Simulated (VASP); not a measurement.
# TiTc (R-3m) in VASP: electric field gradients with PBEsol

Aim: the electric field gradients of TiTc with PBEsol.

Program: VASP 6.6.1. These are calculated values, not measurements. Logs are shortened: lines on timing, memory, paths and dates and some standing lists are left out, and cuts for length are marked.

## Step 1: The cell of the first run

Symmetry: R-3m, No. 166, trigonal system. The conventional cell has a = 4.354 Å, b = 4.354 Å, c = 5.494 Å, α = 90.00°, β = 90.00°, γ = 120.00°. Within 3.5 Å of Ti (site symmetry -3m) lie 8 Tc at 2.68 to 2.75 Å and 6 Ti at 3.11 Å. Within 3.5 Å of Tc (site symmetry -3m) lie 8 Ti at 2.68 to 2.75 Å and 6 Tc at 3.11 Å.

## Step 2: Electric field gradients, PBEsol (equal xy, yz and zx shear strains of +2 %)

INCAR reads:

```
PREC = Accurate
ENCUT = 520
EDIFF = 1E-8
ISMEAR = -1
SIGMA = 0.08
LREAL = F
LASPH = T
NELM = 100
ALGO = Normal
ISIF = 2
LWAVE = F
LCHARG = F
GGA = PS
LEFG = T
NBANDS = 20
```

KPOINTS reads:

```
Automatic mesh
0
Gamma
  12 12 12
```

POSCAR reads:

```
TiTc
1.0
    3.1100000000      0.0311000000      0.0311000000
    0.0311000000      3.1100000000      0.0311000000
    0.0311000000      0.0311000000      3.1100000000
Ti Tc
1 1
Direct
    0.5000000000      0.5000000000      0.5000000000
    0.0000000000      0.0000000000      0.0000000000
```

Potentials or basis: VASP PAW PBE potentials, release 64 (Ti_sv, Tc_pv).

Run with:

```bash
cat potpaw_PBE.64/Ti_sv/POTCAR potpaw_PBE.64/Tc_pv/POTCAR > POTCAR
mpirun -np 1 vasp_std > vasp.out
```

OUTCAR:

```text
PREC = Accurate
   ENCUT = 520
   EDIFF = 1E-8
   ISMEAR = -1
   LREAL = F
   LASPH = T
   NELM = 100
   ISIF = 2
   GGA = PS

 ion  position               nearest neighbor table
   1  0.500  0.500  0.500-   2 2.68   2 2.68   2 2.68   2 2.68   2 2.68   2 2.68   2 2.75   2 2.75

   2  0.000  0.000  0.000-   1 2.68   1 2.68   1 2.68   1 2.68   1 2.68   1 2.68   1 2.75   1 2.75

  LATTYP: Found a trigonal (rhomboedric) cell.
 ALAT       =     3.1103109845
 COS(alpha) =     0.0200959808

  Lattice vectors:

 A1 = (   3.1100000000,   0.0311000000,   0.0311000000)
 A2 = (   0.0311000000,   3.1100000000,   0.0311000000)
 A3 = (   0.0311000000,   0.0311000000,   3.1100000000)

Analysis of symmetry for initial positions (statically):
=====================================================================
 Subroutine PRICEL returns:
 Original cell was already a primitive cell.

 Routine SETGRP: Setting up the symmetry group for a
 trigonal (rhombohedral) supercell.

 Subroutine GETGRP returns: Found 12 space group operations
 (whereof 12 operations were pure point group operations)
 out of a pool of 12 trial point group operations.

The static configuration has the point symmetry D_3d.

Analysis of symmetry for dynamics (positions and initial velocities):
=====================================================================
 Subroutine PRICEL returns:
 Original cell was already a primitive cell.

 Routine SETGRP: Setting up the symmetry group for a
 trigonal (rhombohedral) supercell.

 Subroutine GETGRP returns: Found 12 space group operations
 (whereof 12 operations were pure point group operations)
 out of a pool of 12 trial point group operations.

The dynamic configuration has the point symmetry D_3d.

 Subroutine INISYM returns: Found 12 space group operations
 (whereof 12 operations are pure point group operations),
 and found     1 'primitive' translations

----------------------------------------------------------------------------------------

                                     Primitive cell

  volume of cell :      30.0713

  direct lattice vectors                    reciprocal lattice vectors
     3.110000000  0.031100000  0.031100000     0.321607093 -0.003184229 -0.003184229
     0.031100000  3.110000000  0.031100000    -0.003184229  0.321607093 -0.003184229
     0.031100000  0.031100000  3.110000000    -0.003184229 -0.003184229  0.321607093

  length of vectors
     3.110310984  3.110310984  3.110310984     0.321638618  0.321638618  0.321638618

  position of ions in fractional coordinates (direct lattice)
     0.500000000  0.500000000  0.500000000
     0.000000000  0.000000000  0.000000000

  ion indices of the primitive-cell ions
   primitive index   ion index
                 1           1
                 2           2

----------------------------------------------------------------------------------------

 KPOINTS: Automatic mesh

Automatic generation of k-mesh.
 Grid dimensions read from file:
 generate k-points for:   12   12   12

 Generating k-lattice:

  Cartesian coordinates                     Fractional coordinates (reciprocal lattice)
     0.026800591 -0.000265352 -0.000265352     0.083333333 -0.000000000 -0.000000000
    -0.000265352  0.026800591 -0.000265352    -0.000000000  0.083333333 -0.000000000
    -0.000265352 -0.000265352  0.026800591    -0.000000000 -0.000000000  0.083333333

  Length of vectors
     0.026803218  0.026803218  0.026803218

  Shift w.r.t. Gamma in fractional coordinates (k-lattice)
     0.000000000  0.000000000  0.000000000

 Subroutine IBZKPT returns following result:
 ===========================================

 Found    189 irreducible k-points:

 Following reciprocal coordinates:
            Coordinates               Weight
  0.000000  0.000000  0.000000      1.000000
  0.083333 -0.000000 -0.000000      6.000000
  0.166667  0.000000  0.000000      6.000000
  0.250000  0.000000  0.000000      6.000000
  0.333333 -0.000000 -0.000000      6.000000
  0.416667 -0.000000 -0.000000      6.000000
[... 16 lines left out ...]
  0.500000  0.166667  0.000000     12.000000
 -0.416667  0.166667  0.000000     12.000000
 [... further k-points ...]
   k-points           NKPTS =    189   k-points in BZ     NKDIM =    189   number of bands    NBANDS=     20
   number of dos      NEDOS =    301   number of ions     NIONS =      2
   total plane-waves  NPLWV =  13824
   dimension x,y,z NGX =    24 NGY =   24 NGZ =   24
   dimension x,y,z NGXF=    48 NGYF=   48 NGZF=   48
   ions per type =               1   1
   NGX,Y,Z   is equivalent  to a cutoff of  12.83, 12.83, 12.83 a.u.
   NGXF,Y,Z  is equivalent  to a cutoff of  25.66, 25.66, 25.66 a.u.
 SYSTEM =  unknown system
   PREC   = accura    normal or accurate (medium, high low for compatibility)
   ISTART =      0    job   : 0-new  1-cont  2-samecut
   ICHARG =      2    charge: 1-file 2-atom 10-const
   ISPIN  =      1    spin polarized calculation?
   LNONCOLLINEAR =      F non collinear calculations
   LSORBIT =      F    spin-orbit coupling
   LASPH  =      T    aspherical Exc in radial PAW
   ENCUT  =  520.0 eV  38.22 Ry    6.18 a.u.   5.78  5.78  5.78*2*pi/ulx,y,z
   NELM   =    100;   NELMIN=  2; NELMDL= -5     # of ELM steps
   EDIFF  = 0.1E-07   stopping-criterion for ELM
   LREAL  =      F    real-space projection
   EDIFFG = 0.1E-06   stopping-criterion for IOM
   NSW    =      0    number of steps for IOM
   IBRION =     -1    ionic relax: 0-MD 1-quasi-New 2-CG
   NFREE  =      0    steps in history (QN), initial steepest desc. (CG)
   ISIF   =      2    stress and relaxation
   ISYM   =      2    0-nonsym 1-usesym 2-fastsym
   POTIM  = 0.5000    time-step for ionic-motion
   TEBEG  =    0.0;   TEEND  =   0.0 temperature during run
   PSTRESS=    0.0 pullay stress
   NELECT =      25.0000    total number of electrons
   NUPDOWN=      -1.0000    fix difference up-down
   EMIN   =  10.00;   EMAX   =-10.00  energy-range for DOS
   EFERMI =   0.00;   METHOD = LEGACY
   ISMEAR =    -1;   SIGMA  =   0.08  broadening in eV -4-tet -1-fermi 0-gaus
   EFERMI_NEDOS =   21; number of points for ismear=-14 and -15
   IALGO  =     38    algorithm
   IMIX   =      4    mixing-type and parameters
     AMIX     =   0.40;   BMIX     =  1.00
     AMIX_MAG =   1.60;   BMIX_MAG =  1.00
  volume/ion in A,a.u.               =      15.04       101.47
  Fermi-wavevector in a.u.,A,eV,Ry     =   1.539351  2.908951 32.240376  2.369601
  Thomas-Fermi vector in A             =   2.645591
   LORBIT       =      0    0 simple, 1 ext, 2 COOP (PROOUT), +10 PAW based schemes
   GGA     = PS    functional components
   LHFCALC =     F    Hartree Fock is set to
   AEXX    =    0.0000 exact exchange contribution
   IVDW    =     0    specifies the selected vdW correction
   LEPSILON=     F    determine dielectric tensor
   LRPA    =     F    only Hartree local field effects (RPA)
 non-spin polarized calculation
  energy-cutoff  :      520.00
  volume of cell :       30.07
 maximum number of plane-waves:       840
   NGX = 11   NGY = 11   NGZ = 11

 number of electron      24.9999999 magnetization

 Free energy of the ion-electron system (eV)
  ---------------------------------------------------
  ext. energy  EPLUGINS =         0.00000000
  ---------------------------------------------------
  free energy    TOTEN  =       -20.56022050 eV

  energy without entropy =      -20.52551602  energy(sigma->0) =      -20.54286826

 E-fermi :  10.3645     XC(G=0): -13.0026

 val. band max:       10.3570699540   @ k =   0.0000   0.0000   0.0000
 cond. band min:      10.3824553640   @ k =   0.5000   0.0833   0.0833
 fundamental gap:      0.0253854100
 Fermi energy:        10.3645063765

 k-point     1 :       0.0000    0.0000    0.0000
  band No.  band energies     occupation
      1     -45.7158      2.00000
      2     -27.6901      2.00000
      3     -27.6901      2.00000
      4     -27.6794      2.00000
      5     -21.9552      2.00000
      6     -21.9473      2.00000
[... 12 lines left out ...]
     19      19.9456      0.00000
     20      20.2149      0.00000

 k-point     2 :       0.0833   -0.0000   -0.0000
  band No.  band energies     occupation
      1     -45.7147      2.00000
      2     -27.6994      2.00000
      3     -27.6877      2.00000
      4     -27.6797      2.00000
      5     -21.9671      2.00000
      6     -21.9525      2.00000
[... 12 lines left out ...]
     19      19.6303      0.00000
     20      20.4835      0.00000
[... 465 lines left out ...]
      3     -27.7112      2.00000
      4     -27.6474      2.00000
      5     -22.1659      2.00000
      6     -22.0003      2.00000
[... 12 lines left out ...]
     19      14.6478      0.00000
     20      24.2557      0.00000

 k-point    24 :      -0.4167    0.1667    0.0000
  band No.  band energies     occupation
      1     -45.6959      2.00000
      2     -27.8524      2.00000
      3     -27.7116      2.00000
      4     -27.6492      2.00000
      5     -22.1536      2.00000
      6     -22.0014      2.00000
[... 12 lines left out ...]
     19      15.2596      0.00000
     20      23.4188      0.00000

 [... further k-points ...]
[... 5 lines left out ...]
  --------------------------------------------------------------------------------------
  -------------------------------------------------------------------------------------
  Total       -1.5412694     -1.5412694     -1.5412694     -0.1797414     -0.1797414     -0.1797414
  in kB      -82.1178202    -82.1178202    -82.1178202     -9.5765022     -9.5765022     -9.5765022
  external PRESSURE =     -82.1178202 kB  Pullay stress =       0.0000000 kB

 VOLUME and BASIS-vectors are now :
 -----------------------------------------------------------------------------
  energy-cutoff  :      520.00
  volume of cell :       30.07
      direct lattice vectors                 reciprocal lattice vectors
     3.110000000  0.031100000  0.031100000     0.321607093 -0.003184229 -0.003184229
     0.031100000  3.110000000  0.031100000    -0.003184229  0.321607093 -0.003184229
     0.031100000  0.031100000  3.110000000    -0.003184229 -0.003184229  0.321607093

 POSITION                                       TOTAL-FORCE (eV/Angst)
 -----------------------------------------------------------------------------------
      1.58610      1.58610      1.58610        -0.000000      0.000000      0.000000
      0.00000      0.00000      0.00000         0.000000     -0.000000      0.000000
 -----------------------------------------------------------------------------------
    total drift:                                0.000000      0.000000     -0.000000

  FREE ENERGIE OF THE ION-ELECTRON SYSTEM (eV)
  ---------------------------------------------------
  free  energy   TOTEN  =       -20.5602205046 eV

  energy  without entropy=      -20.5255160213  energy(sigma->0) =      -20.54286826

 Electric field gradients (V/A^2)
---------------------------------------------------------------------
 ion       V_xx      V_yy      V_zz      V_xy      V_xz      V_yz
---------------------------------------------------------------------
   1       0.000     0.000    -0.000     0.300     0.300     0.300
   2      -0.000     0.000    -0.000    -4.500    -4.500    -4.500
---------------------------------------------------------------------

 Electric field gradients after diagonalization (V/A^2)
 (convention: |V_zz| > |V_xx| > |V_yy|)
----------------------------------------------------------------------
 ion       V_xx      V_yy      V_zz     asymmetry (V_yy - V_xx)/ V_zz
----------------------------------------------------------------------
   1      -0.300    -0.300     0.599       0.000
   2       4.500     4.500    -8.999       0.000
----------------------------------------------------------------------

           NMR quadrupolar parameters

 Cq : quadrupolar parameter    Cq=e*Q*V_zz/h
 eta: asymmetry parameters     (V_yy - V_xx)/ V_zz
 Q  : nuclear electric quadrupole moment in mb (millibarn)
----------------------------------------------------------------------
 ion       Cq(MHz)       eta       Q (mb)
----------------------------------------------------------------------
   1       0.001       0.000       1.000
   2      -0.022       0.000       1.000
----------------------------------------------------------------------
```

Wall time 2.6 min (1 thread of AMD EPYC 7R43 (Zen 3), shared host); peak memory 0.19 GiB.

Results:

| Quantity | Value |
| --- | --- |
| Free energy | -20.5602 eV |
| Pressure | -8.2 GPa |
| Band gap on the k mesh | zero (an odd number of electrons rules out a gap without spin polarisation) |
| Largest electric field gradient by atom | Ti +0.6; Tc -9.0 V/Å² |

Electric field gradients, principal values (V/Å²):
| atom | least | middle | greatest (by size) |
| --- | --- | --- | --- |
| 1 Ti | -0.300 | -0.300 | 0.599 |
| 2 Tc | 4.500 | 4.500 | -8.999 |

Caveat: the cell differs from its parent crystal (equal xy, yz and zx shear strains of +2 %); the cell stands under tension; without QUAD_EFG the Cq values of the log hold for a quadrupole moment of 1 mb, not for the nuclei; the PAW data sets were made with another functional, which shifts forces and pressure a little.

The gap in the log of VASP goes by the Fermi energy; the results here count the filled bands.